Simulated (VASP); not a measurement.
## SnAs: single point with PBEsol

SnAs:

```
CELL_PARAMETERS angstrom
0.00000 2.82144 2.82144
2.82144 0.00000 2.82144
2.82144 2.82144 0.00000
ATOMIC_POSITIONS crystal
Sn 0.00000 0.00000 0.00000
As 0.50000 0.50000 0.50000
```

* Program: VASP 6.6.1
* Task: single point
* Functional: PBEsol
* Potentials or basis: VASP PAW PBE potentials, release 64 (Sn_d, As)
* Cutoff: 520 eV
* k mesh: 7 × 7 × 7
* Occupations: gaussian, width 0.15 eV
* Spin: no spin polarisation
* Dipole correction: no
* Further INCAR settings: ALGO = Normal; EDIFF = 1e-06; NBANDS = 16

```
Pressure : 3.0 GPa
```

Levels at points of the mesh, in eV from the Fermi level:
| k point | band 7 | band 8 | band 9 | band 10 | band 11 | band 12 |
| --- | --- | --- | --- | --- | --- | --- |
| (0.00, 0.00, 0.00) | -2.39 | -1.17 | -1.17 | -1.17 | 5.64 | 5.64 |

It took 7.2 s on 1 thread of Intel(R) Xeon(R) 6975P-C (Granite Rapids) (shared host), peak memory 0.17 GiB.

Caveat: the PAW data sets were made with another functional, which shifts forces and pressure a little; spin-orbit coupling is left out, which moves the levels of the heavy elements.
